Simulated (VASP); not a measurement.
# Sr2MgAl3: molecular dynamics, part 3 of 4

Wanted: temperature, pressure and structure of Sr2MgAl3 along a short trajectory. The start is a cell from a database of measured crystal structures.

VASP 6.6.1; PBE; plane waves and PAW (Sr_sv, Al, Mg).

So far. Step 2 (Relax the host): An edge changed by 6 % against the database cell. In a metal the coarse mesh may share the blame. Step 3 (Relax the host again, on a new basis): The start already met the threshold, so nothing moved.

## (4) Molecular dynamics

System of this step: Sr2MgAl3. It takes space group P6_3/mmc (No. 194, hexagonal). The conventional cell has a = 6.029 Å, b = 6.029 Å, c = 9.549 Å, α = 90.00°, β = 90.00°, γ = 120.00°. Nearest to Sr lie 9 Al at 3.46 to 3.48 Å and 4 Sr at 3.47 to 3.72 Å and 3 Mg at 3.54 Å. Nearest to Al lie 4 Al at 2.89 to 3.14 Å and 2 Mg at 3.00 Å and 6 Sr at 3.46 to 3.48 Å. Mg has 6 Al at 3.00 Å and 6 Sr at 3.54 Å nearest. Farther neighbours are not listed.

Few k-points, a looser threshold and, at fixed cell, a modest cutoff make many steps affordable, at some cost in the accuracy of forces and more in that of pressure. The electronic smearing is set to the highest ionic temperature of the stage, and to no less than 300 K.

Input file INCAR:

```
SYSTEM = Sr2MgAl3
PREC = Normal
ENCUT = 320
EDIFF = 1E-04
NELM = 120
ISMEAR = -1
SIGMA = 0.0259
LREAL = Auto
ALGO = VeryFast
GGA = PE
NBANDS = 86
LWAVE = .FALSE.
LCHARG = .FALSE.
NCORE = 4
LASPH = .TRUE.
IBRION = 0
NSW = 210
POTIM = 2
TEBEG = 300
TEEND = 300
ISYM = 0
ISIF = 3
NELMIN = 4
MAXMIX = 40
NBLOCK = 1
RANDOM_SEED = 50093 0 0
NWRITE = 1
MDALGO = 3
LANGEVIN_GAMMA = 10 10 10
LANGEVIN_GAMMA_L = 10
PMASS = 100
PSTRESS = 0
```

Input file POSCAR:

```
Sr2MgAl3
1.0
    6.0290813978      0.0000000000      0.0000000000
   -3.0145406989      5.2213376521      0.0000000000
    0.0000000000      0.0000000000     19.0982067816
Sr Al Mg
8 12 4
Direct
    0.6666666667      0.3333333333      0.4659406206
    0.6666666667      0.3333333333      0.9659406206
    0.3333333333      0.6666666667      0.2159406206
    0.3333333333      0.6666666667      0.7159406206
    0.6666666667      0.3333333333      0.2840593793
    0.6666666667      0.3333333333      0.7840593794
    0.3333333333      0.6666666667      0.0340593794
    0.3333333333      0.6666666667      0.5340593794
    0.6525482737      0.8262741369      0.3750000000
    0.6525482737      0.8262741369      0.8750000000
    0.8262741369      0.1737258631      0.1250000000
    0.8262741369      0.1737258631      0.6250000000
    0.1737258631      0.3474517263      0.3750000000
    0.1737258631      0.3474517263      0.8750000000
    0.3474517263      0.1737258631      0.1250000000
    0.3474517263      0.1737258631      0.6250000000
    0.1737258631      0.8262741369      0.3750000000
    0.1737258631      0.8262741369      0.8750000000
    0.8262741369      0.6525482737      0.1250000000
    0.8262741369      0.6525482737      0.6250000000
    0.0000000000      0.0000000000      0.2500000000
    0.0000000000      0.0000000000      0.7500000000
    0.0000000000      0.0000000000      0.0000000000
    0.0000000000      0.0000000000      0.5000000000
```

Input file KPOINTS:

```
Automatic mesh
0
Gamma
2 2 1
0 0 0
```

The projector-augmented-wave data sets are Sr_sv, Al and Mg (PBE family, release 64).

Started as:

```sh
mpirun -np 4 vasp_std
```

The program printed:

```text
[banner, memory and clock lines left out]
running    4 mpi-ranks, on    1 nodes
 distrk:  each k-point on    4 cores,    1 groups
 distr:  one band on    4 cores,    1 groups

 POSCAR found type information on POSCAR SrAlMg
 POSCAR found :  3 types and      24 ions
 LDA part: xc-table for (Slater+PW92), standard interpolation
 POSCAR, INCAR and KPOINTS ok, starting setup
 FFT: planning ... GRIDC
 FFT: planning ... GRID_SOFT
 FFT: planning ... GRID
 WAVECAR not read
 prediction of wavefunctions initialized - no I/O
 entering main loop
       N       E                     dE             d eps       ncg     rms          rms(c)
RMM:   1     0.778723396866E+03    0.77872E+03   -0.32508E+04   344   0.721E+02
RMM:   2     0.148036959873E+03   -0.63069E+03   -0.92634E+03   344   0.188E+02
RMM:   3    -0.243765062029E+01   -0.15047E+03   -0.26281E+03   344   0.110E+02
RMM:   4    -0.397492104997E+02   -0.37312E+02   -0.45362E+02   344   0.504E+01
RMM:   5    -0.524062004650E+02   -0.12657E+02   -0.12390E+02   344   0.248E+01
RMM:   6    -0.578695572014E+02   -0.54634E+01   -0.54957E+01   344   0.165E+01
RMM:   7    -0.612377077615E+02   -0.33682E+01   -0.32749E+01   344   0.121E+01
RMM:   8    -0.634510346093E+02   -0.22133E+01   -0.22421E+01   344   0.102E+01
RMM:   9    -0.683141477114E+02   -0.48631E+01   -0.48320E+01  1197   0.840E+00
RMM:  10    -0.688718900749E+02   -0.55774E+00   -0.53575E+00  1177   0.317E+00
RMM:  11    -0.690636649751E+02   -0.19177E+00   -0.18085E+00  1172   0.206E+00
RMM:  12    -0.691330380764E+02   -0.69373E-01   -0.63875E-01  1172   0.116E+00    0.538E+01
RMM:  13    -0.688640662620E+02    0.26897E+00   -0.66044E-01   907   0.210E+00    0.307E+01
RMM:  14    -0.687759181771E+02    0.88148E-01   -0.68495E-01   921   0.243E+00    0.115E+00
RMM:  15    -0.687877977901E+02   -0.11880E-01   -0.24475E-01   927   0.909E-01    0.509E-01
WARNING in EDDRMM: call to ZHEGV failed, returncode =   8  4     41
RMM:  16    -0.687960607505E+02   -0.82630E-02   -0.10023E-01  1164   0.525E-01    0.508E-01
RMM:  17    -0.687998260609E+02   -0.37653E-02   -0.48480E-02  1169   0.330E-01    0.475E-01
RMM:  18    -0.688017687546E+02   -0.19427E-02   -0.22374E-02  1108   0.231E-01    0.385E-01
RMM:  19    -0.688027329076E+02   -0.96415E-03   -0.13634E-02   964   0.245E-01    0.136E-01
RMM:  20    -0.688035224281E+02   -0.78952E-03   -0.84818E-03  1043   0.144E-01    0.104E-01
RMM:  21    -0.688038653243E+02   -0.34290E-03   -0.47815E-03   903   0.102E-01    0.507E-02
RMM:  22    -0.688041328904E+02   -0.26757E-03   -0.27631E-03   748   0.753E-02    0.488E-02
RMM:  23    -0.688042898642E+02   -0.15697E-03   -0.16366E-03   696   0.591E-02    0.479E-02
RMM:  24    -0.688043980475E+02   -0.10818E-03   -0.10971E-03   689   0.495E-02    0.460E-02
RMM:  25    -0.688045175854E+02   -0.11954E-03   -0.84211E-04   720   0.514E-02    0.719E-02
RMM:  26    -0.688048357332E+02   -0.31815E-03   -0.92036E-04   766   0.802E-02    0.287E-01
RMM:  27    -0.688046077999E+02    0.22793E-03   -0.74740E-04   756   0.655E-02    0.114E-01
RMM:  28    -0.688045929296E+02    0.14870E-04   -0.21923E-04   542   0.367E-02
      1 T=   289. E= -.67795443E+02 F= -.68804593E+02 E0= -.68787003E+02  EK= 0.10091E+01 SP= 0.00E+00 SK= 0.00E+00
 bond charge predicted
       N       E                     dE             d eps       ncg     rms          rms(c)
RMM:   1    -0.687938952112E+02    0.10713E-01   -0.74249E-01   688   0.223E+00    0.353E-01
RMM:   2    -0.688019193270E+02   -0.80241E-02   -0.66597E-02   824   0.754E-01    0.992E-01
RMM:   3    -0.687989363092E+02    0.29830E-02   -0.12899E-02   997   0.310E-01    0.520E-01
RMM:   4    -0.687979294734E+02    0.10068E-02   -0.67902E-03  1049   0.205E-01    0.314E-01
RMM:   5    -0.687980791670E+02   -0.14969E-03   -0.30937E-03  1045   0.132E-01    0.158E-01
RMM:   6    -0.687982545968E+02   -0.17543E-03   -0.15463E-03  1075   0.949E-02    0.829E-02
RMM:   7    -0.687984075108E+02   -0.15291E-03   -0.72464E-04   835   0.651E-02    0.203E-01
RMM:   8    -0.687983061167E+02    0.10139E-03   -0.45995E-04   801   0.615E-02    0.475E-02
RMM:   9    -0.687983389459E+02   -0.32829E-04   -0.27612E-04   532   0.336E-02
      2 T=   294. E= -.67772020E+02 F= -.68798339E+02 E0= -.68780808E+02  EK= 0.10263E+01 SP= 0.00E+00 SK= 0.00E+00
[...]
WARNING in EDDRMM: call to ZHEGV failed, returncode =   8  4     61
[... from here on, the cycles between the ionic steps are left out ...]
      4 T=   286. E= -.67766005E+02 F= -.68765228E+02 E0= -.68748024E+02  EK= 0.99922E+00 SP= 0.00E+00 SK= 0.00E+00
      7 T=   273. E= -.67729513E+02 F= -.68682144E+02 E0= -.68666260E+02  EK= 0.95263E+00 SP= 0.00E+00 SK= 0.00E+00
     10 T=   237. E= -.67743227E+02 F= -.68570793E+02 E0= -.68556615E+02  EK= 0.82757E+00 SP= 0.00E+00 SK= 0.00E+00
     13 T=   219. E= -.67703601E+02 F= -.68467360E+02 E0= -.68455021E+02  EK= 0.76376E+00 SP= 0.00E+00 SK= 0.00E+00
     16 T=   219. E= -.67610334E+02 F= -.68373551E+02 E0= -.68362119E+02  EK= 0.76322E+00 SP= 0.00E+00 SK= 0.00E+00
     19 T=   218. E= -.67526075E+02 F= -.68287899E+02 E0= -.68276053E+02  EK= 0.76182E+00 SP= 0.00E+00 SK= 0.00E+00
     22 T=   202. E= -.67532350E+02 F= -.68236386E+02 E0= -.68223352E+02  EK= 0.70404E+00 SP= 0.00E+00 SK= 0.00E+00
     25 T=   172. E= -.67597726E+02 F= -.68198134E+02 E0= -.68184092E+02  EK= 0.60041E+00 SP= 0.00E+00 SK= 0.00E+00
     28 T=   146. E= -.67668469E+02 F= -.68179246E+02 E0= -.68164781E+02  EK= 0.51078E+00 SP= 0.00E+00 SK= 0.00E+00
     31 T=   147. E= -.67659837E+02 F= -.68171526E+02 E0= -.68157038E+02  EK= 0.51169E+00 SP= 0.00E+00 SK= 0.00E+00
     34 T=   166. E= -.67573704E+02 F= -.68154421E+02 E0= -.68140229E+02  EK= 0.58072E+00 SP= 0.00E+00 SK= 0.00E+00
     37 T=   193. E= -.67459286E+02 F= -.68132217E+02 E0= -.68118358E+02  EK= 0.67293E+00 SP= 0.00E+00 SK= 0.00E+00
     40 T=   190. E= -.67471069E+02 F= -.68135220E+02 E0= -.68121206E+02  EK= 0.66415E+00 SP= 0.00E+00 SK= 0.00E+00
     43 T=   228. E= -.67369531E+02 F= -.68165002E+02 E0= -.68150670E+02  EK= 0.79547E+00 SP= 0.00E+00 SK= 0.00E+00
     46 T=   222. E= -.67395502E+02 F= -.68168824E+02 E0= -.68154362E+02  EK= 0.77332E+00 SP= 0.00E+00 SK= 0.00E+00
     49 T=   198. E= -.67469654E+02 F= -.68160387E+02 E0= -.68145486E+02  EK= 0.69073E+00 SP= 0.00E+00 SK= 0.00E+00
     52 T=   201. E= -.67445949E+02 F= -.68145800E+02 E0= -.68130391E+02  EK= 0.69985E+00 SP= 0.00E+00 SK= 0.00E+00
     55 T=   193. E= -.67464526E+02 F= -.68137110E+02 E0= -.68121432E+02  EK= 0.67258E+00 SP= 0.00E+00 SK= 0.00E+00
     58 T=   210. E= -.67403641E+02 F= -.68137904E+02 E0= -.68122086E+02  EK= 0.73426E+00 SP= 0.00E+00 SK= 0.00E+00
     61 T=   255. E= -.67282477E+02 F= -.68172577E+02 E0= -.68156483E+02  EK= 0.89010E+00 SP= 0.00E+00 SK= 0.00E+00
     64 T=   276. E= -.67255599E+02 F= -.68218002E+02 E0= -.68201580E+02  EK= 0.96240E+00 SP= 0.00E+00 SK= 0.00E+00
     67 T=   270. E= -.67311134E+02 F= -.68253305E+02 E0= -.68236697E+02  EK= 0.94217E+00 SP= 0.00E+00 SK= 0.00E+00
     70 T=   276. E= -.67294186E+02 F= -.68257675E+02 E0= -.68240719E+02  EK= 0.96349E+00 SP= 0.00E+00 SK= 0.00E+00
     73 T=   304. E= -.67166712E+02 F= -.68229393E+02 E0= -.68212411E+02  EK= 0.10627E+01 SP= 0.00E+00 SK= 0.00E+00
     76 T=   288. E= -.67192876E+02 F= -.68197203E+02 E0= -.68180407E+02  EK= 0.10043E+01 SP= 0.00E+00 SK= 0.00E+00
     79 T=   263. E= -.67283349E+02 F= -.68201515E+02 E0= -.68184801E+02  EK= 0.91817E+00 SP= 0.00E+00 SK= 0.00E+00
     82 T=   258. E= -.67317999E+02 F= -.68217795E+02 E0= -.68201195E+02  EK= 0.89980E+00 SP= 0.00E+00 SK= 0.00E+00
     85 T=   261. E= -.67348872E+02 F= -.68258731E+02 E0= -.68242307E+02  EK= 0.90986E+00 SP= 0.00E+00 SK= 0.00E+00
     88 T=   282. E= -.67313215E+02 F= -.68296349E+02 E0= -.68280047E+02  EK= 0.98313E+00 SP= 0.00E+00 SK= 0.00E+00
     91 T=   312. E= -.67215118E+02 F= -.68302654E+02 E0= -.68286383E+02  EK= 0.10875E+01 SP= 0.00E+00 SK= 0.00E+00
     94 T=   287. E= -.67288237E+02 F= -.68288537E+02 E0= -.68271742E+02  EK= 0.10003E+01 SP= 0.00E+00 SK= 0.00E+00
     97 T=   269. E= -.67338742E+02 F= -.68279272E+02 E0= -.68260454E+02  EK= 0.94053E+00 SP= 0.00E+00 SK= 0.00E+00
    100 T=   282. E= -.67313570E+02 F= -.68297105E+02 E0= -.68275981E+02  EK= 0.98353E+00 SP= 0.00E+00 SK= 0.00E+00
    103 T=   266. E= -.67415627E+02 F= -.68344702E+02 E0= -.68323782E+02  EK= 0.92908E+00 SP= 0.00E+00 SK= 0.00E+00
    106 T=   287. E= -.67410611E+02 F= -.68412189E+02 E0= -.68393593E+02  EK= 0.10016E+01 SP= 0.00E+00 SK= 0.00E+00
    109 T=   292. E= -.67445925E+02 F= -.68466007E+02 E0= -.68451103E+02  EK= 0.10201E+01 SP= 0.00E+00 SK= 0.00E+00
    112 T=   298. E= -.67482597E+02 F= -.68523065E+02 E0= -.68511694E+02  EK= 0.10405E+01 SP= 0.00E+00 SK= 0.00E+00
    115 T=   295. E= -.67526533E+02 F= -.68557582E+02 E0= -.68548053E+02  EK= 0.10310E+01 SP= 0.00E+00 SK= 0.00E+00
    118 T=   265. E= -.67634301E+02 F= -.68557910E+02 E0= -.68549291E+02  EK= 0.92361E+00 SP= 0.00E+00 SK= 0.00E+00
    121 T=   234. E= -.67724409E+02 F= -.68540980E+02 E0= -.68532752E+02  EK= 0.81657E+00 SP= 0.00E+00 SK= 0.00E+00
    124 T=   248. E= -.67647117E+02 F= -.68512282E+02 E0= -.68503933E+02  EK= 0.86517E+00 SP= 0.00E+00 SK= 0.00E+00
    127 T=   236. E= -.67641490E+02 F= -.68465506E+02 E0= -.68456550E+02  EK= 0.82402E+00 SP= 0.00E+00 SK= 0.00E+00
    130 T=   235. E= -.67620765E+02 F= -.68439844E+02 E0= -.68430017E+02  EK= 0.81908E+00 SP= 0.00E+00 SK= 0.00E+00
    133 T=   215. E= -.67697834E+02 F= -.68449896E+02 E0= -.68439469E+02  EK= 0.75206E+00 SP= 0.00E+00 SK= 0.00E+00
    136 T=   222. E= -.67711092E+02 F= -.68484305E+02 E0= -.68473573E+02  EK= 0.77321E+00 SP= 0.00E+00 SK= 0.00E+00
    139 T=   231. E= -.67697721E+02 F= -.68504430E+02 E0= -.68493540E+02  EK= 0.80671E+00 SP= 0.00E+00 SK= 0.00E+00
    142 T=   256. E= -.67630900E+02 F= -.68525322E+02 E0= -.68514377E+02  EK= 0.89442E+00 SP= 0.00E+00 SK= 0.00E+00
[...]
WARNING in EDDRMM: call to ZHEGV failed, returncode =   6  3     49
    145 T=   252. E= -.67652261E+02 F= -.68530934E+02 E0= -.68520065E+02  EK= 0.87867E+00 SP= 0.00E+00 SK= 0.00E+00
    148 T=   251. E= -.67644183E+02 F= -.68520682E+02 E0= -.68510247E+02  EK= 0.87650E+00 SP= 0.00E+00 SK= 0.00E+00
    151 T=   274. E= -.67561275E+02 F= -.68516177E+02 E0= -.68506218E+02  EK= 0.95490E+00 SP= 0.00E+00 SK= 0.00E+00
    154 T=   276. E= -.67538821E+02 F= -.68502362E+02 E0= -.68492565E+02  EK= 0.96354E+00 SP= 0.00E+00 SK= 0.00E+00
    157 T=   262. E= -.67571942E+02 F= -.68487839E+02 E0= -.68478104E+02  EK= 0.91590E+00 SP= 0.00E+00 SK= 0.00E+00
    160 T=   280. E= -.67522753E+02 F= -.68500148E+02 E0= -.68489757E+02  EK= 0.97740E+00 SP= 0.00E+00 SK= 0.00E+00
    163 T=   300. E= -.67519890E+02 F= -.68566431E+02 E0= -.68555033E+02  EK= 0.10465E+01 SP= 0.00E+00 SK= 0.00E+00
    166 T=   286. E= -.67660708E+02 F= -.68660533E+02 E0= -.68648186E+02  EK= 0.99983E+00 SP= 0.00E+00 SK= 0.00E+00
    169 T=   369. E= -.67483421E+02 F= -.68770375E+02 E0= -.68757368E+02  EK= 0.12870E+01 SP= 0.00E+00 SK= 0.00E+00
    172 T=   364. E= -.67570311E+02 F= -.68841955E+02 E0= -.68828374E+02  EK= 0.12716E+01 SP= 0.00E+00 SK= 0.00E+00
    175 T=   378. E= -.67532657E+02 F= -.68852386E+02 E0= -.68838124E+02  EK= 0.13197E+01 SP= 0.00E+00 SK= 0.00E+00
    178 T=   345. E= -.67590202E+02 F= -.68794359E+02 E0= -.68779468E+02  EK= 0.12042E+01 SP= 0.00E+00 SK= 0.00E+00
    181 T=   290. E= -.67658927E+02 F= -.68670147E+02 E0= -.68655021E+02  EK= 0.10112E+01 SP= 0.00E+00 SK= 0.00E+00
    184 T=   249. E= -.67678651E+02 F= -.68548878E+02 E0= -.68533847E+02  EK= 0.87023E+00 SP= 0.00E+00 SK= 0.00E+00
    187 T=   237. E= -.67618095E+02 F= -.68446323E+02 E0= -.68431315E+02  EK= 0.82823E+00 SP= 0.00E+00 SK= 0.00E+00
    190 T=   210. E= -.67644389E+02 F= -.68378792E+02 E0= -.68363640E+02  EK= 0.73440E+00 SP= 0.00E+00 SK= 0.00E+00
    193 T=   220. E= -.67606202E+02 F= -.68375227E+02 E0= -.68359825E+02  EK= 0.76902E+00 SP= 0.00E+00 SK= 0.00E+00
    196 T=   244. E= -.67580338E+02 F= -.68433209E+02 E0= -.68417573E+02  EK= 0.85287E+00 SP= 0.00E+00 SK= 0.00E+00
    199 T=   286. E= -.67534446E+02 F= -.68532813E+02 E0= -.68517110E+02  EK= 0.99837E+00 SP= 0.00E+00 SK= 0.00E+00
    202 T=   342. E= -.67452425E+02 F= -.68647021E+02 E0= -.68631560E+02  EK= 0.11946E+01 SP= 0.00E+00 SK= 0.00E+00
    205 T=   364. E= -.67472653E+02 F= -.68742009E+02 E0= -.68727231E+02  EK= 0.12694E+01 SP= 0.00E+00 SK= 0.00E+00
    208 T=   403. E= -.67381200E+02 F= -.68789165E+02 E0= -.68775189E+02  EK= 0.14080E+01 SP= 0.00E+00 SK= 0.00E+00
    209 T=   402. E= -.67389119E+02 F= -.68792725E+02 E0= -.68778980E+02  EK= 0.14036E+01 SP= 0.00E+00 SK= 0.00E+00
 bond charge predicted
 prediction of wavefunctions
       N       E                     dE             d eps       ncg     rms          rms(c)
RMM:   1    -0.687891504975E+02    0.35490E-02   -0.53020E-02   692   0.580E-01    0.131E-01
RMM:   2    -0.687891196157E+02    0.30882E-04   -0.37850E-03   759   0.177E-01    0.595E-02
RMM:   3    -0.687891798344E+02   -0.60219E-04   -0.86321E-04   915   0.744E-02    0.551E-02
RMM:   4    -0.687892044547E+02   -0.24620E-04   -0.35006E-04   644   0.381E-02
    210 T=   408. E= -.67364116E+02 F= -.68789204E+02 E0= -.68775642E+02  EK= 0.14251E+01 SP= 0.00E+00 SK= 0.00E+00
 bond charge predicted
 prediction of wavefunctions
 wavefunctions rotated
```

It took 23 min on 4 MPI ranks of Intel Xeon 6975P-C (Granite Rapids), shared host; peak memory 0.76 GiB; 81 min of CPU time.

(Continued in part 4 of 4.)

[Lines on the potential files, build, host, timing and source positions are cut from VASP's logs without a mark.]

[Logs are printed without paths, hosts, clocks, repeated set-up lines and the standing remarks that a program may print on its own settings, such as how far it seeks lower states.]

[Hosts, paths, dates, database ids (printed as entryN), source tags and the programs' standing remarks are cut or masked in the printed files.]

[Runs that stopped without an error message from VASP are left out.]
